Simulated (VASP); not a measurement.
# Si24BMo12 (a cell with a defect) in VASP: further runs

The runs below take Si24BMo12 (a cell with a defect) through single point, with PBE.

Program: VASP 6.6.1. These are calculated values, not measurements. Logs are shortened: lines on timing, memory, paths and dates and some standing lists are left out, and cuts for length are marked.

## Step 1: The cell of the first run

The cell holds a defect, 37 atoms: a = 9.093 Å, b = 9.093 Å, c = 13.640 Å, α = 138.56°, β = 138.56°, γ = 60.04°.

## Step 2: Single point, PBE

Input file INCAR:

```
SYSTEM = Si24BMo12
PREC = Accurate ; ENCUT = 520
EDIFF = 1E-6 ; ISMEAR = 1
SIGMA = 0.1 ; LREAL = Auto
LASPH = .TRUE. ; NELM = 60
ALGO = Normal ; ISIF = 2
LWAVE = .FALSE. ; LCHARG = .FALSE.
GGA = PE ; NBANDS = 158
```

Input file KPOINTS:

```
regular mesh
0
G
  1 1 1
  0 0 0
```

Input file POSCAR:

```
Si24BMo12
1.0
   -3.2169367600      3.2169367600      7.8733419900
    3.2169367600     -3.2169367600      7.8733419900
    4.8254051400      4.8254051400    -11.8100129900
Si Mo B
24 12 1
Direct
    0.3357083327      0.3323546765      0.0021941163
    0.1292530671      0.1748887171     -0.0255593046
    0.3258287459      0.3712537918      0.3596078360
    0.1683979917      0.1650115403      0.3319675661
    0.3354741094      0.3300560669      0.6670243030
    0.1707428561      0.1650944703      0.6671231548
    0.3363769892      0.7904940915     -0.0204828397
    0.1655857980      0.6669396076     -0.0007080235
    0.3378210888      0.8298472360      0.3356035303
    0.1647046656      0.6715770792      0.3329215793
    0.3351943799      0.8379089561      0.6727607125
    0.1640992804      0.6669197027      0.6635392070
    0.8291725688      0.3359659507      0.0012138877
    0.6709323585      0.1629309206     -0.0014182229
    0.8338369443      0.3351768463      0.3349237946
    0.7104509504      0.1641794098      0.3547874117
    0.8338701664      0.3367149162      0.6707590153
    0.6627147769      0.1655520661      0.6614062255
    0.8330549433      0.8393262820      0.0041989220
    0.6720546735      0.6646417208     -0.0002084799
    0.8360281604      0.8285859873      0.3342981477
    0.6614058876      0.6677271185      0.3299855564
    0.8304770794      0.8282588201      0.6637616754
    0.6723440853      0.6702147304      0.6703408120
    0.0075470885      0.0044181802      0.0038327352
    0.0038044865     -0.0008222753      0.3336847277
   -0.0031034431     -0.0010760486      0.6640499413
   -0.0011055649      0.5061448481      0.0016459758
   -0.0053925076      0.5019127712      0.3325708316
    0.0007270751      0.5000335955      0.6671156942
    0.4983757937      0.0003790597      0.0028716760
    0.5004480161      0.0024315428      0.3314439832
    0.5024493778     -0.0016763234      0.6671196317
    0.5014924531      0.4969061024      0.0004072197
    0.4961617546      0.4932215351      0.3302418043
    0.5016597457      0.5038273358      0.6700332731
    0.3746423570      0.1264556317      0.1670875246
```

Potentials or basis: VASP PAW PBE potentials, release 64 (Si, Mo_sv, B).

The run is started by

```sh
$ cat potpaw_PBE.64/Si/POTCAR potpaw_PBE.64/Mo_sv/POTCAR potpaw_PBE.64/B/POTCAR > POTCAR
$ mpirun -np 1 vasp_gam > vasp.out
```

OUTCAR:

```text
SYSTEM = Si24BMo12
   PREC = Accurate
   ENCUT = 520
   EDIFF = 1E-6
   ISMEAR = 1
   LREAL = Auto
   LASPH = .TRUE.
   NELM = 60
   ISIF = 2
   GGA = PE

 ion  position               nearest neighbor table
   1  0.336  0.332  0.002-   2 2.55  22 2.60  35 2.61  31 2.62  34 2.62  27 2.65  28 2.65   6 2.65
                             8 2.65  14 2.66
   2  0.129  0.175  0.974-  37 2.01  28 2.46  27 2.46  13 2.53   1 2.55  23 2.56  25 2.66  35 2.71
                            31 2.75  18 2.98   3 3.00   7 3.06
   3  0.326  0.371  0.360-  37 2.01  29 2.46  36 2.46  10 2.54   4 2.55  24 2.56  35 2.66  25 2.71
                            32 2.75  11 2.98   2 3.00  16 3.06
   4  0.168  0.165  0.332-   3 2.55  19 2.60  25 2.61  32 2.62  26 2.62  36 2.65  29 2.65   5 2.65
                            15 2.65   9 2.66
   5  0.335  0.330  0.667-   6 2.60  26 2.61  18 2.61  33 2.61  34 2.63  30 2.64  36 2.64  20 2.64
                             4 2.65  12 2.67   7 2.99
   6  0.171  0.165  0.667-   5 2.60  34 2.61  11 2.61  33 2.61  26 2.63  30 2.64  27 2.64  21 2.64
                             1 2.65  17 2.68  16 2.99
   7  0.336  0.790  0.980-  37 2.00  34 2.44  30 2.47  20 2.53   8 2.56  12 2.58  31 2.67  32 2.69
                            25 2.75  16 2.95   5 2.99   2 3.06
   8  0.166  0.667  0.999-   7 2.56  28 2.61  17 2.61  30 2.62  25 2.63  34 2.64  32 2.64  19 2.65
                             1 2.65   9 2.65
   9  0.338  0.830  0.336-  10 2.58  22 2.58  18 2.60  33 2.61  28 2.61  26 2.62  35 2.62   8 2.65
[... 42 lines left out ...]
                            12 2.64  17 2.64  25 3.23  35 3.23  34 3.23  26 3.23
  31  0.498  0.000  0.003-  37 2.50  11 2.62   1 2.62  20 2.63  19 2.63  12 2.63  15 2.64   7 2.67
                            14 2.69  16 2.69   2 2.75  35 3.17  36 3.21  26 3.23  27 3.24
  32  0.500  0.002  0.331-  37 2.50  18 2.62   4 2.62  21 2.63  22 2.63  17 2.63   8 2.64  16 2.67
                             9 2.69   7 2.69   3 2.75  25 3.17  27 3.21  34 3.23  36 3.24
  33  0.502  0.998  0.667-  24 2.60  23 2.60  14 2.61   9 2.61   6 2.61   5 2.61  13 2.62  10 2.62
                            18 2.65  11 2.65  34 3.22  26 3.22  25 3.23  35 3.23
  34  0.501  0.497  0.000-   7 2.44  13 2.58  22 2.59   6 2.61  14 2.62   1 2.62  21 2.62   5 2.63
                             8 2.64  20 2.67  29 3.17  33 3.22  32 3.23  30 3.23
  35  0.496  0.493  0.330-  37 2.48   1 2.61   9 2.62  10 2.63  24 2.63  15 2.63  23 2.64   3 2.66
                            22 2.68   2 2.71  16 2.75  31 3.17  30 3.23  28 3.23  33 3.23
  36  0.502  0.504  0.670-   3 2.46  20 2.59  17 2.61  18 2.61  11 2.62  12 2.62  19 2.63   5 2.64
                             4 2.65  24 2.65  28 3.19  31 3.21  32 3.24  29 3.25
  37  0.375  0.126  0.167-  16 2.00   7 2.00   2 2.01   3 2.01  35 2.48  25 2.49  31 2.50  32 2.50

  Warning from LATTYP: Got some problem with cell dimensions!
  Tried to take original basis but could not verify dimensions!
  LATTYP: Found a base centered monoclinic cell.
 ALAT       =    15.7466839800
 B/A-ratio  =     0.5778277637
 C/A-ratio  =     0.5003101737
 COS(beta)  =    -0.4996900180

  Lattice vectors:

 A1 = (   3.2169367600,  -3.2169367600,  -7.8733419900)
 A2 = (  -3.2169367600,   3.2169367600,  -7.8733419900)
 A3 = (   4.8254051400,   4.8254051400,   3.9366709900)

Analysis of symmetry for initial positions (statically):
=====================================================================
 Subroutine PRICEL returns:
 Original cell was already a primitive cell.

 Routine SETGRP: Setting up the symmetry group for a
 base centered monoclinic supercell.

 Subroutine GETGRP returns: Found  1 space group operations
 (whereof  1 operations were pure point group operations)
 out of a pool of  4 trial point group operations.

The static configuration has the point symmetry C_1 .

Analysis of symmetry for dynamics (positions and initial velocities):
=====================================================================
 Subroutine PRICEL returns:
 Original cell was already a primitive cell.

 Routine SETGRP: Setting up the symmetry group for a
 base centered monoclinic supercell.

 Subroutine GETGRP returns: Found  1 space group operations
 (whereof  1 operations were pure point group operations)
 out of a pool of  4 trial point group operations.

The dynamic configuration has the point symmetry C_1 .

 Subroutine INISYM returns: Found  1 space group operations
 (whereof  1 operations are pure point group operations),
 and found     1 'primitive' translations

----------------------------------------------------------------------------------------

[... 90 lines left out ...]

----------------------------------------------------------------------------------------

 KPOINTS: regular mesh

Automatic generation of k-mesh.
 Grid dimensions read from file:
 generate k-points for:    1    1    1

 Generating k-lattice:

  Cartesian coordinates                     Fractional coordinates (reciprocal lattice)
     0.000000000  0.155427364  0.063505434     1.000000000  0.000000000 -0.000000000
     0.155427364  0.000000000  0.063505434     0.000000000  1.000000000 -0.000000000
     0.103618243  0.103618243  0.000000000     0.000000000  0.000000000  1.000000000

  Length of vectors
     0.167900582  0.167900582  0.146538324

  Shift w.r.t. Gamma in fractional coordinates (k-lattice)
     0.000000000  0.000000000  0.000000000

 Subroutine IBZKPT returns following result:
 ===========================================

 Found      1 irreducible k-points:

 Following reciprocal coordinates:
            Coordinates               Weight
  0.000000  0.000000  0.000000      1.000000
   k-points           NKPTS =      1   k-points in BZ     NKDIM =      1   number of bands    NBANDS=    158
   number of dos      NEDOS =    301   number of ions     NIONS =     37
   total plane-waves  NPLWV = 529200
   dimension x,y,z NGX =    70 NGY =   70 NGZ =  108
   dimension x,y,z NGXF=   140 NGYF=  140 NGZF=  216
   ions per type =              24  12   1
   NGX,Y,Z   is equivalent  to a cutoff of  12.80, 12.80, 13.16 a.u.
   NGXF,Y,Z  is equivalent  to a cutoff of  25.60, 25.60, 26.33 a.u.
 SYSTEM =  Si24BMo12
   PREC   = accura    normal or accurate (medium, high low for compatibility)
   ISTART =      0    job   : 0-new  1-cont  2-samecut
   ICHARG =      2    charge: 1-file 2-atom 10-const
   ISPIN  =      1    spin polarized calculation?
   LNONCOLLINEAR =      F non collinear calculations
   LSORBIT =      F    spin-orbit coupling
   LASPH  =      T    aspherical Exc in radial PAW
   ENCUT  =  520.0 eV  38.22 Ry    6.18 a.u.  16.91 16.91 25.36*2*pi/ulx,y,z
   NELM   =     60;   NELMIN=  2; NELMDL= -5     # of ELM steps
   EDIFF  = 0.1E-05   stopping-criterion for ELM
   LREAL  =      T    real-space projection
   EDIFFG = 0.1E-04   stopping-criterion for IOM
   NSW    =      0    number of steps for IOM
   IBRION =     -1    ionic relax: 0-MD 1-quasi-New 2-CG
   NFREE  =      0    steps in history (QN), initial steepest desc. (CG)
   ISIF   =      2    stress and relaxation
   ISYM   =      2    0-nonsym 1-usesym 2-fastsym
   POTIM  = 0.5000    time-step for ionic-motion
   TEBEG  =    0.0;   TEEND  =   0.0 temperature during run
   PSTRESS=    0.0 pullay stress
   NELECT =     267.0000    total number of electrons
   NUPDOWN=      -1.0000    fix difference up-down
   EMIN   =  10.00;   EMAX   =-10.00  energy-range for DOS
   EFERMI =   0.00;   METHOD = LEGACY
   ISMEAR =     1;   SIGMA  =   0.10  broadening in eV -4-tet -1-fermi 0-gaus
   EFERMI_NEDOS =   21; number of points for ismear=-14 and -15
   IALGO  =     38    algorithm
   IMIX   =      4    mixing-type and parameters
     AMIX     =   0.40;   BMIX     =  1.00
     AMIX_MAG =   1.60;   BMIX_MAG =  1.00
  volume/ion in A,a.u.               =      13.21        89.16
  Fermi-wavevector in a.u.,A,eV,Ry     =   1.338177  2.528787 24.364180  1.790717
  Thomas-Fermi vector in A             =   2.466668
   LORBIT       =      0    0 simple, 1 ext, 2 COOP (PROOUT), +10 PAW based schemes
   GGA     = PE    functional components
   LHFCALC =     F    Hartree Fock is set to
   AEXX    =    0.0000 exact exchange contribution
   IVDW    =     0    specifies the selected vdW correction
   LEPSILON=     F    determine dielectric tensor
   LRPA    =     F    only Hartree local field effects (RPA)
 non-spin polarized calculation
 Methfessel and Paxton  Order N= 1 SIGMA  =   0.10
  energy-cutoff  :      520.00
  volume of cell :      488.87
 maximum number of plane-waves:      6590
 NGX is ok and might be reduce to    70
   NGX = 33   NGY = 33   NGZ = 51

 number of electron     267.0000004 magnetization

 Free energy of the ion-electron system (eV)
  ---------------------------------------------------
  ext. energy  EPLUGINS =         0.00000000
  ---------------------------------------------------
  free energy    TOTEN  =      -286.39775151 eV

  energy without entropy =     -286.36954240  energy(sigma->0) =     -286.38834848

 E-fermi :  12.6415     XC(G=0): -12.4251

 val. band max:       12.6415399524   @ k =   0.0000   0.0000   0.0000
 cond. band min:      13.0236128795   @ k =   0.0000   0.0000   0.0000
 fundamental gap:      0.3820729272
 Fermi energy:        12.6415400067

 k-point     1 :       0.0000    0.0000    0.0000
  band No.  band energies     occupation
      1     -48.4645      2.00000
      2     -48.4636      2.00000
      3     -48.4500      2.00000
      4     -48.4496      2.00000
      5     -48.3218      2.00000
      6     -48.3183      2.00000
[... 137 lines left out ...]
    144      14.2400     -0.00000
    145      14.4269     -0.00000
 [bands above 145 left out]

------------------------ aborting loop because EDIFF is reached ----------------------------------------

  FORCE on cell =-STRESS in cart. coord.  units (eV):
  Direction    XX          YY          ZZ          XY          YZ          ZX
  --------------------------------------------------------------------------------------
  -------------------------------------------------------------------------------------
  Total       12.0809475     12.1170520      0.1711565     32.9765164     -3.6769626     -3.6608296
  in kB       39.5927953     39.7111203      0.5609300    108.0736812    -12.0504808    -11.9976083
  external PRESSURE =      26.6216152 kB  Pullay stress =       0.0000000 kB

 VOLUME and BASIS-vectors are now :
 -----------------------------------------------------------------------------
  energy-cutoff  :      520.00
  volume of cell :      488.87
      direct lattice vectors                 reciprocal lattice vectors
    -3.216936760  3.216936760  7.873341990     0.000000000  0.155427364  0.063505434
     3.216936760 -3.216936760  7.873341990     0.155427364  0.000000000  0.063505434
     4.825405140  4.825405140-11.810012990     0.103618243  0.103618243  0.000000000

 POSITION                                       TOTAL-FORCE (eV/Angst)
 -----------------------------------------------------------------------------------
     -0.00020      0.02138      5.23398        -0.000875     -0.000467     -0.000273
      4.84888      4.55526     -9.11354         0.004874     -0.000120     -0.004482
      1.88138      1.58912      1.24140        -0.000752     -0.010499      0.010122
      1.59098      1.61277     -1.29549        -0.001160     -0.001487     -0.001735
      3.20123      3.23609     -2.63762        -0.005239      0.000385      0.003019
      3.20097      3.23731     -5.23457         0.002583      0.000669     -0.001111
[... 29 lines left out ...]
      3.24016      3.22621      0.00344         0.004153      0.001768     -0.002337
      0.00786      1.60467      1.97201        -0.006502      0.008587     -0.012141
 -----------------------------------------------------------------------------------
    total drift:                                0.001196     -0.002135      0.004258

  FREE ENERGIE OF THE ION-ELECTRON SYSTEM (eV)
  ---------------------------------------------------
  free  energy   TOTEN  =      -286.3977515137 eV

  energy  without entropy=     -286.3695423982  energy(sigma->0) =     -286.38834848
```

It took 11 min on 1 thread of Intel Xeon Platinum 8488C (Sapphire Rapids), shared host; peak memory 0.98 GiB.

Results:

| Item | Value |
| --- | --- |
| Free energy | -286.3978 eV |
| Pressure | 2.7 GPa |
| Largest force | 0.016 eV/Å |
| Band gap on the k mesh | zero (an odd number of electrons rules out a gap without spin polarisation) |

Forces on the atoms (eV/Å):
```
Si  -0.001  0.000  0.000
Si   0.005  0.000 -0.004
Si  -0.001 -0.010  0.010
Si  -0.001 -0.001 -0.002
Si  -0.005  0.000  0.003
Si   0.003  0.001 -0.001
Si   0.008 -0.002  0.011
Si  -0.001  0.002 -0.003
Si  -0.001  0.001  0.003
Si   0.002  0.006 -0.003
Si   0.002  0.002  0.011
Si  -0.004  0.000 -0.008
Si  -0.001 -0.001  0.003
Si   0.000  0.002 -0.007
Si  -0.001  0.001  0.001
Si   0.009 -0.010 -0.001
Si  -0.002  0.002  0.008
Si  -0.002  0.001 -0.006
Si   0.003 -0.005  0.006
Si   0.000 -0.001 -0.007
Si   0.001  0.001  0.008
Si   0.002 -0.002 -0.008
Si  -0.002 -0.003  0.006
Si   0.001  0.004 -0.003
Mo   0.010 -0.006  0.002
Mo  -0.001  0.007  0.003
Mo   0.013  0.002  0.002
Mo  -0.001  0.002 -0.003
Mo  -0.014  0.001  0.000
Mo  -0.011  0.003 -0.002
Mo  -0.011 -0.006  0.005
Mo  -0.007  0.002 -0.001
Mo   0.002 -0.011  0.001
Mo   0.003  0.007 -0.006
Mo   0.006  0.006 -0.003
Mo   0.004  0.002 -0.002
B   -0.007  0.009 -0.012
```

Levels at points of the mesh, in eV from the Fermi level:
| k point | band 131 | band 132 | band 133 | band 134 | band 135 | band 136 | band 137 | band 138 |
| --- | --- | --- | --- | --- | --- | --- | --- | --- |
| (0.00, 0.00, 0.00) | -0.94 | -0.69 | -0.58 | 0.00 | 0.38 | 0.72 | 1.00 | 1.01 |

Caveat: the k points lie up to 0.92 Å⁻¹ apart, too coarse for converged energies and pressures of a metal; an odd number of electrons without spin polarisation forces a metal; a magnetic or distorted state may lie lower.

[end of part 1 of 2]

The gap in the log of VASP goes by the Fermi energy; the results here count the filled bands.